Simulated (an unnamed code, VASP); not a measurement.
**H3C2N (liquid acetonitrile at 293 K): VASP beside the unnamed code**

One calculation is typed for both programs; each brings its own data sets. How far apart do they land? The cell is taken from a series of runs on this material, whose earlier steps may have relaxed, scaled, displaced or heated it; both programs get it as it stands.

Main program and level: unnamed code; plane waves, with VASP 6.6.1 beside it; r2SCAN with D3(BJ).

## Step 1: The structure

The cell holds 102 atoms: 34 C, 17 N and 51 H. Its edges and angles: a = 11.382 Å, b = 11.382 Å, c = 11.382 Å, α = 90.0°, β = 90.0°, γ = 90.0°. As first built, before any earlier steps moved the atoms or strained the cell (in the runner's words): 17 acetonitrile placed at random, at 0.786 g/cm^3; overlaps pushed apart, then 10 ps at 393 K with MMFF94 bonds, angles, torsions, charges and radii (Halgren, J. Comput. Chem. 17, 490 (1996)) in harmonic and 12-6 forms. Snapshot after 20 ps at 293 K and fixed volume.

## Step 2: unnamed code: single point, r2SCAN with D3(BJ), pair 1

The unnamed code runs on its default PAW (the set named soft_2) files.

A single point takes one fixed geometry, so differences don't come from the geometry; what else differs is listed under the comparison.

Contents of input.yaml:

```yaml
crystal:
  lattice:
    - [11.38169, 0.0, 0.0]
    - [0.0, 11.38169, 0.0]
    - [0.0, 0.0, 11.38169]
  atoms:
    - { symbol: C, position: [0.82452, 0.47479, 0.30368] }
    - { symbol: C, position: [0.76767, 0.49946, 0.19085] }
    - { symbol: "N", position: [0.72645, 0.50435, 0.09655] }
    - { symbol: H, position: [0.79747, 0.40018, 0.35433] }
    - { symbol: H, position: [0.81429, 0.55371, 0.36308] }
    - { symbol: H, position: [0.91754, 0.46352, 0.29573] }
    - { symbol: C, position: [0.89695, 0.97826, 0.27359] }
    - { symbol: C, position: [0.87895, 0.07765, 0.20014] }
    - { symbol: "N", position: [0.85863, 0.15675, 0.13873] }
    - { symbol: H, position: [0.80907, 0.94418, 0.29126] }
    - { symbol: H, position: [0.94108, 0.99964, 0.35882] }
    - { symbol: H, position: [0.93381, 0.91358, 0.2211] }
    - { symbol: C, position: [0.31762, 0.1544, 0.24808] }
    - { symbol: C, position: [0.33291, 0.27394, 0.287] }
    - { symbol: "N", position: [0.3326, 0.36924, 0.32249] }
    - { symbol: H, position: [0.24362, 0.10953, 0.29734] }
    - { symbol: H, position: [0.40254, 0.10793, 0.26558] }
    - { symbol: H, position: [0.291, 0.13839, 0.15592] }
    - { symbol: C, position: [0.70764, 0.40282, 0.8248] }
    - { symbol: C, position: [0.6394, 0.51047, 0.81588] }
    - { symbol: "N", position: [0.5884, 0.59995, 0.81762] }
    - { symbol: H, position: [0.70293, 0.34726, 0.74397] }
    - { symbol: H, position: [0.67141, 0.34781, 0.89079] }
    - { symbol: H, position: [0.79415, 0.42675, 0.85122] }
    - { symbol: C, position: [0.47568, 0.67036, 0.13434] }
    - { symbol: C, position: [0.44221, 0.79003, 0.09997] }
    - { symbol: "N", position: [0.39723, 0.88008, 0.07924] }
    - { symbol: H, position: [0.42979, 0.60463, 0.08005] }
    - { symbol: H, position: [0.44931, 0.64803, 0.2265] }
    - { symbol: H, position: [0.57219, 0.66914, 0.1191] }
    - { symbol: C, position: [0.92216, 0.08878, 0.81238] }
    - { symbol: C, position: [0.80756, 0.0572, 0.76952] }
    - { symbol: "N", position: [0.71066, 0.04133, 0.74439] }
    - { symbol: H, position: [0.93071, 0.08182, 0.90828] }
    - { symbol: H, position: [0.94171, 0.17124, 0.76906] }
    - { symbol: H, position: [0.98823, 0.0315, 0.78716] }
    - { symbol: C, position: [0.18273, 0.18088, 0.55538] }
    - { symbol: C, position: [0.16372, 0.06095, 0.60113] }
    - { symbol: "N", position: [0.14503, 0.97328, 0.64538] }
    - { symbol: H, position: [0.15996, 0.19252, 0.46907] }
    - { symbol: H, position: [0.26929, 0.21476, 0.56384] }
    - { symbol: H, position: [0.12976, 0.24377, 0.60597] }
    - { symbol: C, position: [0.75701, 0.82799, 0.96991] }
    - { symbol: C, position: [0.82253, 0.75489, 0.89365] }
    - { symbol: "N", position: [0.88585, 0.70256, 0.83142] }
    - { symbol: H, position: [0.8087, 0.90888, 0.99555] }
    - { symbol: H, position: [0.72705, 0.79073, 0.04821] }
    - { symbol: H, position: [0.67652, 0.85662, 0.93462] }
    - { symbol: C, position: [0.97149, 0.51334, 0.63894] }
    - { symbol: C, position: [0.05036, 0.52987, 0.73162] }
    - { symbol: "N", position: [0.12513, 0.54502, 0.80194] }
    - { symbol: H, position: [0.88657, 0.50364, 0.6731] }
    - { symbol: H, position: [0.0046, 0.44264, 0.58258] }
    - { symbol: H, position: [0.97821, 0.59166, 0.59078] }
    - { symbol: C, position: [0.17443, 0.79093, 0.91421] }
    - { symbol: C, position: [0.18402, 0.7069, 0.00925] }
    - { symbol: "N", position: [0.1843, 0.63859, 0.0853] }
    - { symbol: H, position: [0.23726, 0.78482, 0.84606] }
    - { symbol: H, position: [0.17709, 0.87733, 0.96538] }
    - { symbol: H, position: [0.09164, 0.78744, 0.86564] }
    - { symbol: C, position: [0.43063, 0.94274, 0.74114] }
    - { symbol: C, position: [0.42692, 0.98735, 0.62309] }
    - { symbol: "N", position: [0.42635, 0.01611, 0.52423] }
    - { symbol: H, position: [0.49807, 0.99033, 0.79765] }
    - { symbol: H, position: [0.45562, 0.85028, 0.7496] }
    - { symbol: H, position: [0.34845, 0.95256, 0.78737] }
    - { symbol: C, position: [0.42662, 0.56395, 0.56736] }
    - { symbol: C, position: [0.54949, 0.53928, 0.54431] }
    - { symbol: "N", position: [0.64364, 0.51154, 0.51874] }
    - { symbol: H, position: [0.37651, 0.52859, 0.49478] }
    - { symbol: H, position: [0.40978, 0.66212, 0.57979] }
    - { symbol: H, position: [0.39832, 0.52643, 0.64988] }
    - { symbol: C, position: [0.64311, 0.17993, 0.50953] }
    - { symbol: C, position: [0.76752, 0.2051, 0.51594] }
    - { symbol: "N", position: [0.86504, 0.22936, 0.53513] }
    - { symbol: H, position: [0.61224, 0.17411, 0.60659] }
    - { symbol: H, position: [0.62378, 0.09706, 0.46827] }
    - { symbol: H, position: [0.60119, 0.24398, 0.45024] }
    - { symbol: C, position: [0.9898, 0.38192, 0.02795] }
    - { symbol: C, position: [0.07508, 0.29465, 0.99643] }
    - { symbol: "N", position: [0.14447, 0.22372, 0.96782] }
    - { symbol: H, position: [0.90254, 0.34959, 0.00877] }
    - { symbol: H, position: [0.00144, 0.46311, 0.98942] }
    - { symbol: H, position: [0.98968, 0.40258, 0.12216] }
    - { symbol: C, position: [0.38833, 0.3952, 0.94963] }
    - { symbol: C, position: [0.38368, 0.32408, 0.84308] }
    - { symbol: "N", position: [0.385, 0.27223, 0.75692] }
    - { symbol: H, position: [0.35, 0.48636, 0.93429] }
    - { symbol: H, position: [0.47508, 0.39903, 0.98938] }
    - { symbol: H, position: [0.32842, 0.36244, 0.01285] }
    - { symbol: C, position: [0.72135, 0.79189, 0.56872] }
    - { symbol: C, position: [0.65673, 0.793, 0.45558] }
    - { symbol: "N", position: [0.60065, 0.78922, 0.36998] }
    - { symbol: H, position: [0.77299, 0.87096, 0.58672] }
    - { symbol: H, position: [0.79309, 0.73227, 0.55343] }
    - { symbol: H, position: [0.66525, 0.77227, 0.64572] }
    - { symbol: C, position: [0.24658, 0.81436, 0.39602] }
    - { symbol: C, position: [0.13881, 0.74798, 0.38241] }
    - { symbol: "N", position: [0.05338, 0.69723, 0.36271] }
    - { symbol: H, position: [0.24169, 0.89982, 0.34901] }
    - { symbol: H, position: [0.32306, 0.76806, 0.36818] }
    - { symbol: H, position: [0.26618, 0.83668, 0.48862] }
kpoints:
  mp_grid: { grid: [1, 1, 1] }
hamiltonian:
  xc: r2scan
  dispersion: d3bj
scf:
  occupations: { method: fixed }
output:
  forces: true
  stress: true
  populations: true
  dos:
    method: { smearing: { sigma: 0.1 } }
    de: 0.1
    projected: { site_lists: { C: [C], H: [H], "N": ["N"] } }
  eigenvalues: true
```

On the command line:

```
$ dft run input.yaml --threads 4 --pin off --max-ram 8192MiB --backend cpu --events-out ev --progress --plain --runs-dir out
```

Numbers of over 12 decimals in the logs are rounded to 6 here.

The log of the run:

```text
Warning: the engine holds no damping parameters fitted to this dispersion correction and functional, so the run takes those fitted to r2scan beside the three-body term, which d3bj leaves out (hamiltonian.dispersion, under Limitations)
Engine: dft, x86_64-unknown-linux-gnu
Pseudopotentials: kind: paw
Pseudopotential: C, paw, valence charge 4, recommended cutoff 500 eV (meta_gga), C.paw
Pseudopotential: N, paw, valence charge 5, recommended cutoff 500 eV (meta_gga), N.paw
Pseudopotential: H, paw, valence charge 1, recommended cutoff 500 eV (meta_gga), H.paw
Functional definition: r2SCAN
  parameter k0 = 0.174
  parameter k1 = 0.065
  parameter a1 = 4.9479
  exchange = r2scan_x(k0 = k0, k1 = k1, a1 = a1)
  correlation = r2scan_c
Crystal: 102 atoms, lattice volume = 1474.417 Å³
Basis set: ecut = 500 eV, 37529 PW (Γ), exchange–correlation on 360×360×360 points (64 copies of the dense FFT grid, shifted against one another)
Bands: 238, of which v1, the nominal top of the filled ones, is band 136 counted from 1 (135 counted from 0)
Symmetry: 1 space group operations
Space group: P1 (ITA 1), of the structure as read, at distance tolerance 1.1e-4 Å
k-points: 1
Non-local potential: C, projectors of the file, l = 0: 2, l = 1: 2, l = 2: 1
Non-local potential: N, projectors of the file, l = 0: 2, l = 1: 2, l = 2: 1
Non-local potential: H, projectors of the file, l = 0: 2, l = 1: 1
PAW form: soft (Blöchl's): semilocal exchange-correlation on the pseudo side does not see the compensation charge
PAW frozen core: C, regenerated for the run's functional (the file was generated under x = pbe(κ = 0.804, μ = 0.219515), c = pbe(β = 0.066725))
PAW frozen core: N, regenerated for the run's functional (the file was generated under x = pbe(κ = 0.804, μ = 0.219515), c = pbe(β = 0.066725))
PAW one-centre angular grid: C, 302 points (default); XC on 239 of its mesh's 2573 points in the sphere
PAW one-centre angular grid: N, 302 points (default); XC on 160 Gauss nodes
PAW one-centre angular grid: H, 302 points (default); XC on 160 Gauss nodes
Initial density: superposition of atomic densities (neutral atoms: chi_scale 0, normalization atom), corrected by the library's trained network
Initial wavefunctions: pseudopotential atomic-orbital guess
Functional: x = r2scan, c = r2scan; τ floored in thin density (d = 2e-4 eV/Å³)
SCF iter   1: F=—  HF=-15910.232679 eV  |F-HF|=—  |Δ(HF+E_count)|=         —  Δρ=6.66e-3  dr2=7.12e-1  dr2_τ=1.06e1  ethr=1.77e-3  ⟨swp⟩=5.0  Hψ=817  notcnv=0  defer=98
preconditioner: auto → Resta (q_TF=auto, 2.058 Å⁻¹)  ε∞=2.1  [insulator: Δε(μ)=6.357 eV  Ē_g=15.018 eV  n_scr=202 (ndim 8)  ℏωp=15.9 eV  f_vac=0.272  ε∞_Penn≈2.1]
SCF iter   2: F=—  HF=-15908.984474 eV  |F-HF|=—  |Δ(HF+E_count)|=    1.25e0  Δρ=4.26e-3  dr2=1.90e-1  dr2_τ=4.64e-2  ethr=2.62e-4  ⟨swp⟩=3.0  Hψ=416  notcnv=0  defer=100
SCF iter   3: F=—  HF=-15908.952862 eV  |F-HF|=—  |Δ(HF+E_count)|=   3.16e-2  Δρ=1.81e-3  dr2=4.08e-2  dr2_τ=4.39e-3  ethr=6.99e-5  ⟨swp⟩=3.0  Hψ=278  notcnv=0  defer=100
SCF iter   4: F=—  HF=-15908.953729 eV  |F-HF|=—  |Δ(HF+E_count)|=   8.67e-4  Δρ=6.87e-4  dr2=7.69e-3  dr2_τ=2.81e-4  ethr=1.50e-5  ⟨swp⟩=3.0  Hψ=175  notcnv=0  defer=100
SCF iter   5: F=—  HF=-15908.957034 eV  |F-HF|=—  |Δ(HF+E_count)|=   3.30e-3  Δρ=2.87e-4  dr2=1.73e-3  dr2_τ=1.70e-4  ethr=2.83e-6  ⟨swp⟩=3.0  Hψ=279  notcnv=0  defer=100
SCF iter   6: F=—  HF=-15908.957772 eV  |F-HF|=—  |Δ(HF+E_count)|=   7.38e-4  Δρ=1.05e-4  dr2=2.01e-4  dr2_τ=2.18e-5  ethr=6.36e-7  ⟨swp⟩=2.0  Hψ=278  notcnv=0  defer=100
SCF iter   7: F=—  HF=-15908.958171 eV  |F-HF|=—  |Δ(HF+E_count)|=   3.99e-4  Δρ=3.39e-5  dr2=2.59e-5  dr2_τ=3.02e-6  ethr=7.40e-8  ⟨swp⟩=2.0  Hψ=277  notcnv=0  defer=100
SCF iter   8: F=—  HF=-15908.960010 eV  |F-HF|=—  |Δ(HF+E_count)|=   1.84e-3  Δρ=2.06e-5  dr2=8.03e-6  dr2_τ=9.77e-7  ethr=9.51e-9  ⟨swp⟩=2.0  Hψ=374  notcnv=0  defer=100
SCF iter   9: F=—  HF=-15908.960017 eV  |F-HF|=—  |Δ(HF+E_count)|=   6.78e-6  Δρ=7.53e-6  dr2=1.14e-6  dr2_τ=1.22e-7  ethr=2.95e-9  ⟨swp⟩=3.0  Hψ=276  notcnv=0  defer=100
SCF iter  10: F=—  HF=-15908.960020 eV  |F-HF|=—  |Δ(HF+E_count)|=   3.61e-6  Δρ=2.37e-6  dr2=1.51e-7  dr2_τ=1.00e-8  ethr=4.17e-10  ⟨swp⟩=2.0  Hψ=275  notcnv=0  defer=100
SCF iter  11: F=-15908.960021 eV  HF=-15908.960021 eV  |F-HF|=2.61e-8  |Δ(HF+E_count)|=   8.09e-7  Δρ=2.07e-6  dr2=8.28e-8  dr2_τ=8.81e-9  ethr=3.68e-11  ⟨swp⟩=19.0  Hψ=1823  notcnv=0
SCF 1 converged in 11 iterations: F = -15908.960021 eV  dr2 = 8.28e-8
  greatest PAW one-centre occupation: 0.847 electrons in one spin orbital (limit 2), on the N atom at site 38 (counted from 0), in its partial waves of l = 0
SCF converged after 11 iterations
Free energy (F): -15908.960021 eV
Harris-Foulkes:  -15908.960021 eV  (|F-HF|=2.61e-8)
Internal energy: -15908.960021 eV  (E = F + TS)
E sigma→0 (E₀):  -15908.960021 eV
Fermi energy:    -3.803465 eV
[...]
atom  31  C     -0.82249922     0.46392235     0.42493479
  atom  32  C     -0.24276335    -0.12888144     0.62667843
  atom  33  N      0.02530549    -0.16602016    -0.16624596
  atom  34  H     -0.52005006     0.90999056    -0.17194945
  atom  35  H      0.30877811     0.51814703     0.59450985
  atom  36  H      1.31239907    -1.53576200    -1.19832707
  atom  37  C     -0.47927865    -0.28665438     2.50841781
  atom  38  C      0.57894096     3.04070450    -1.01541863
  atom  39  N     -0.37116450    -1.82340018     0.68610413
  atom  40  H     -0.89485101    -0.10881587    -2.46344120
  atom  41  H      1.15462631    -0.34095896     0.35435788
  atom  42  H     -0.12713613    -0.42750103     0.01024395
  atom  43  C      0.91792572     2.05576522     0.44568270
  atom  44  C      1.97075006    -1.45757920    -1.59021737
  atom  45  N     -1.61526536     1.06558527     1.21182130
  atom  46  H     -0.50600730    -0.92117398    -0.44778737
  atom  47  H      0.06472012    -1.30068521     1.55251159
  atom  48  H     -1.02238416     0.59008917    -1.17060580
  atom  49  C      0.84394144    -0.76456975    -0.74672013
  atom  50  C      3.88641685     0.44690750     3.38207169
  atom  51  N     -2.11174875    -0.58760762    -1.94891510
  atom  52  H     -1.52813973    -0.44232668     0.05364794
  atom  53  H     -0.57792334    -0.08880689     0.15165757
  atom  54  H     -0.31894978     1.31521431    -1.12152622
[...]
atom  95  H      0.03134098    -1.04324764     0.44754989
  atom  96  H      0.43141366    -0.18202226    -0.65672695
  atom  97  C     -0.22963471     1.18516392     0.87944276
  atom  98  C      0.36330736     0.16566123    -0.27423834
  atom  99  N     -0.18309737    -0.01227698     0.27645925
  atom 100  H      0.01066512    -0.71669266     0.19465589
  atom 101  H      0.48219796    -0.53726832    -0.66035986
  atom 102  H     -0.52768204    -0.10647203    -0.39154485
  max |Σ_I F_I| component: 1.58e-4 eV/Å
--- Stress (GPa, compression-positive) ---
       -0.273943       0.151471      -0.702639
        0.151471      -0.970326      -0.445803
       -0.702639      -0.445803      -1.574031
  P = ⅓ Tr σ = -0.9394 GPa (-9.394 kbar)
--- Band table (eV) ---
  k-point 0: bands = [... 132 lower, -4.1090, -4.0140, -3.9491, -3.8035, 2.5307, 2.9601, 2.9898, 3.0254, ... 98 higher]
--- Löwdin populations: 102 sites ---
  site symbol       q [e]
     0      C      4.4800
     1      C      3.7555
     2      N      5.2496
     3      H      0.7451
     4      H      0.7549
     5      H      0.7505
     6      C      4.4984
     7      C      3.7622
     8      N      5.2349
     9      H      0.7393
    10      H      0.7512
    11      H      0.7254
    12      C      4.4673
    13      C      3.7690
    14      N      5.2236
    15      H      0.7868
    16      H      0.7462
    17      H      0.7395
    18      C      4.4834
    19      C      3.7503
    20      N      5.2521
    21      H      0.7655
    22      H      0.7405
    23      H      0.7561
[...]
94      H      0.7461
    95      H      0.7578
    96      C      4.4756
    97      C      3.7564
    98      N      5.2324
    99      H      0.7681
   100      H      0.7485
   101      H      0.7585
  spilling = 0.016196 (of n_electrons = 272.000000)
```

It took 35 s on 4 threads of Intel Xeon Platinum 8488C (Sapphire Rapids), shared host; peak memory 4 GiB.

Reading the cycles: dr2 is the Hartree energy of the density residual (eV), the measure of convergence; HF is the Harris–Foulkes estimate of the energy, which meets the free energy F at convergence.

## Step 3: VASP: single point, r2SCAN with D3(BJ), pair 1

The same cell, functional and mesh now go to VASP, with its own data sets.

Lines of VASP's logs that name or quote its potential files are left out.

Contents of INCAR:

```
SYSTEM = H3C2N
PREC = Accurate
ENCUT = 660
EDIFF = 1E-06
NELM = 120
ISMEAR = 0
SIGMA = 0.01
LREAL = Auto
ALGO = Normal
METAGGA = R2SCAN
IVDW = 12
VDW_S6 = 1
VDW_S8 = 0.78981345
VDW_A1 = 0.49484001
VDW_A2 = 5.73083694
LASPH = .TRUE.
NBANDS = 208
LORBIT = 11
LWAVE = .FALSE.
LCHARG = .FALSE.
ISIF = 2
GGA_COMPAT = .FALSE.
EFERMI = MIDGAP
LMIXTAU = .TRUE.
NCORE = 2
```

Contents of POSCAR:

```
H3C2N
1.0
   11.3816900000      0.0000000000      0.0000000000
    0.0000000000     11.3816900000      0.0000000000
    0.0000000000      0.0000000000     11.3816900000
C N H
34 17 51
Direct
    0.8245200000      0.4747900000      0.3036800000
    0.7676700000      0.4994600000      0.1908500000
    0.8969500000      0.9782600000      0.2735900000
    0.8789500000      0.0776500000      0.2001400000
    0.3176200000      0.1544000000      0.2480800000
    0.3329100000      0.2739400000      0.2870000000
    0.7076400000      0.4028200000      0.8248000000
    0.6394000000      0.5104700000      0.8158800000
    0.4756800000      0.6703600000      0.1343400000
    0.4422100000      0.7900300000      0.0999700000
    0.9221600000      0.0887800000      0.8123800000
    0.8075600000      0.0572000000      0.7695200000
    0.1827300000      0.1808800000      0.5553800000
    0.1637200000      0.0609500000      0.6011300000
    0.7570100000      0.8279900000      0.9699100000
    0.8225300000      0.7548900000      0.8936500000
    0.9714900000      0.5133400000      0.6389400000
    0.0503600000      0.5298700000      0.7316200000
    0.1744300000      0.7909300000      0.9142100000
    0.1840200000      0.7069000000      0.0092500000
    0.4306300000      0.9427400000      0.7411400000
    0.4269200000      0.9873500000      0.6230900000
    0.4266200000      0.5639500000      0.5673600000
    0.5494900000      0.5392800000      0.5443100000
    0.6431100000      0.1799300000      0.5095300000
    0.7675200000      0.2051000000      0.5159400000
    0.9898000000      0.3819200000      0.0279500000
    0.0750800000      0.2946500000      0.9964300000
    0.3883300000      0.3952000000      0.9496300000
    0.3836800000      0.3240800000      0.8430800000
[... 66 atom lines left out ...]
    0.7729900000      0.8709600000      0.5867200000
    0.7930900000      0.7322700000      0.5534300000
    0.6652500000      0.7722700000      0.6457200000
    0.2416900000      0.8998200000      0.3490100000
    0.3230600000      0.7680600000      0.3681800000
    0.2661800000      0.8366800000      0.4886200000
```

Contents of KPOINTS:

```
Automatic mesh
0
Gamma
1 1 1
0 0 0
```

PAW data sets: C, N and H (PBE family, release 64).

On the command line:

```
$ mpirun -np 8 vasp_gam
```

The log of the run:

```text
[banner, memory and clock lines left out]
running    8 mpi-ranks, on    1 nodes
[...]
|                                                                             |
|               ----> ADVICE to this user running VASP <----                  |
|                                                                             |
|     You enforced a specific xc type in the INCAR file but a different       |
|     [... a line on the potential file left out ...]
|     I HOPE YOU KNOW WHAT YOU ARE DOING!                                     |
|                                                                             |

 LDA part: xc-table for (None), standard interpolation
 POSCAR, INCAR and KPOINTS ok, starting setup
[...]
entering main loop
       N       E                     dE             d eps       ncg     rms          rms(c)
DAV:   1     0.206902969132E+04    0.20690E+04   -0.14940E+05   424   0.141E+03
DAV:   2    -0.491308314506E+03   -0.25603E+04   -0.24348E+04   552   0.295E+02
DAV:   3    -0.785945222669E+03   -0.29464E+03   -0.29227E+03   528   0.104E+02
DAV:   4    -0.793581579509E+03   -0.76364E+01   -0.75985E+01   512   0.191E+01
[...]
DAV:  26    -0.664719403126E+03   -0.12045E-04   -0.11514E-05   432   0.112E-02    0.131E-03
DAV:  27    -0.664719404203E+03   -0.10772E-05   -0.92930E-07   312   0.313E-03    0.121E-03
DAV:  28    -0.664719404269E+03   -0.65966E-07   -0.39863E-07   304   0.201E-03
   1 F= -.66699318E+03 E0= -.66699318E+03  d E =0.000000E+00
```

Parts of OUTCAR (step 3):

```text
  FREE ENERGIE OF THE ION-ELECTRON SYSTEM (eV)
  ---------------------------------------------------
  free  energy   TOTEN  =      -666.9931755687 eV

  energy  without entropy=     -666.9931755687  energy(sigma->0) =     -666.99317557

[... 1 further part left out ...]
```

The run ends at a pressure of -0.60 GPa, with forces up to 4.7 eV/Å.

## Step 4: Differences

Known differences besides the potentials themselves: VASP keeps PBE cores, the unnamed code makes them for the functional; fixed occupations in the unnamed code, narrow Gaussian smearing in VASP; the cutoff is 500 eV in the unnamed code and 660 eV in VASP (PREC = Accurate, projectors in real space). Total energies have different zeros and are not compared.

Compared:

```
              quantity  unnamed  VASP  difference
        pressure (GPa)   -0.94  -0.60       -0.34
gap on the k mesh (eV)   6.334  6.355      -0.021
```

Forces on 8 of the 102 atoms, those with the largest forces and the largest differences (eV/Å; atoms numbered as in POSCAR):

```csv
atom,"unnamed code x, y, z","VASP x, y, z"
C14,"0.579, 3.041, -1.015","0.715, 3.687, -1.339"
C16,"1.971, -1.458, -1.590","1.676, -1.211, -1.299"
C18,"3.886, 0.447, 3.382","3.580, 0.386, 3.097"
C19,"-1.134, 1.712, 1.775","-1.126, 1.680, 1.823"
C30,"0.290, 1.127, 1.291","0.279, 1.472, 1.864"
N41,"-0.371, -1.823, 0.686","-0.506, -2.453, 1.004"
N43,"-2.112, -0.588, -1.949","-1.797, -0.525, -1.655"
H70,"-0.895, -0.109, -2.463","-0.912, -0.103, -2.523"
```

The forces differ by 185 meV/Å r.m.s., which is 20.7 % of the r.m.s. force of 0.896 eV/Å (both taken over all components). A gap on the mesh is an upper bound, since the band edges may lie between its points.

[end of part 1 of 2]

[Lines on the potential files, build, host, timing and source positions are cut from VASP's logs without a mark.]

[Logs are printed without paths, hosts, clocks, repeated set-up lines and the standing remarks that a program may print on its own settings, such as how far it seeks lower states.]

[Hosts, paths, dates, database ids (printed as entryN), source tags and the programs' standing remarks are cut or masked in the printed files.]

[VASP runs that did not converge can be left out without a line of their own.]

[The MMFF94 radii named for the starting cell were scaled by 0.96; in molecules described by MMFF94, hydrogen bound to N, O or S took a small fixed 12-6 site in their place.]
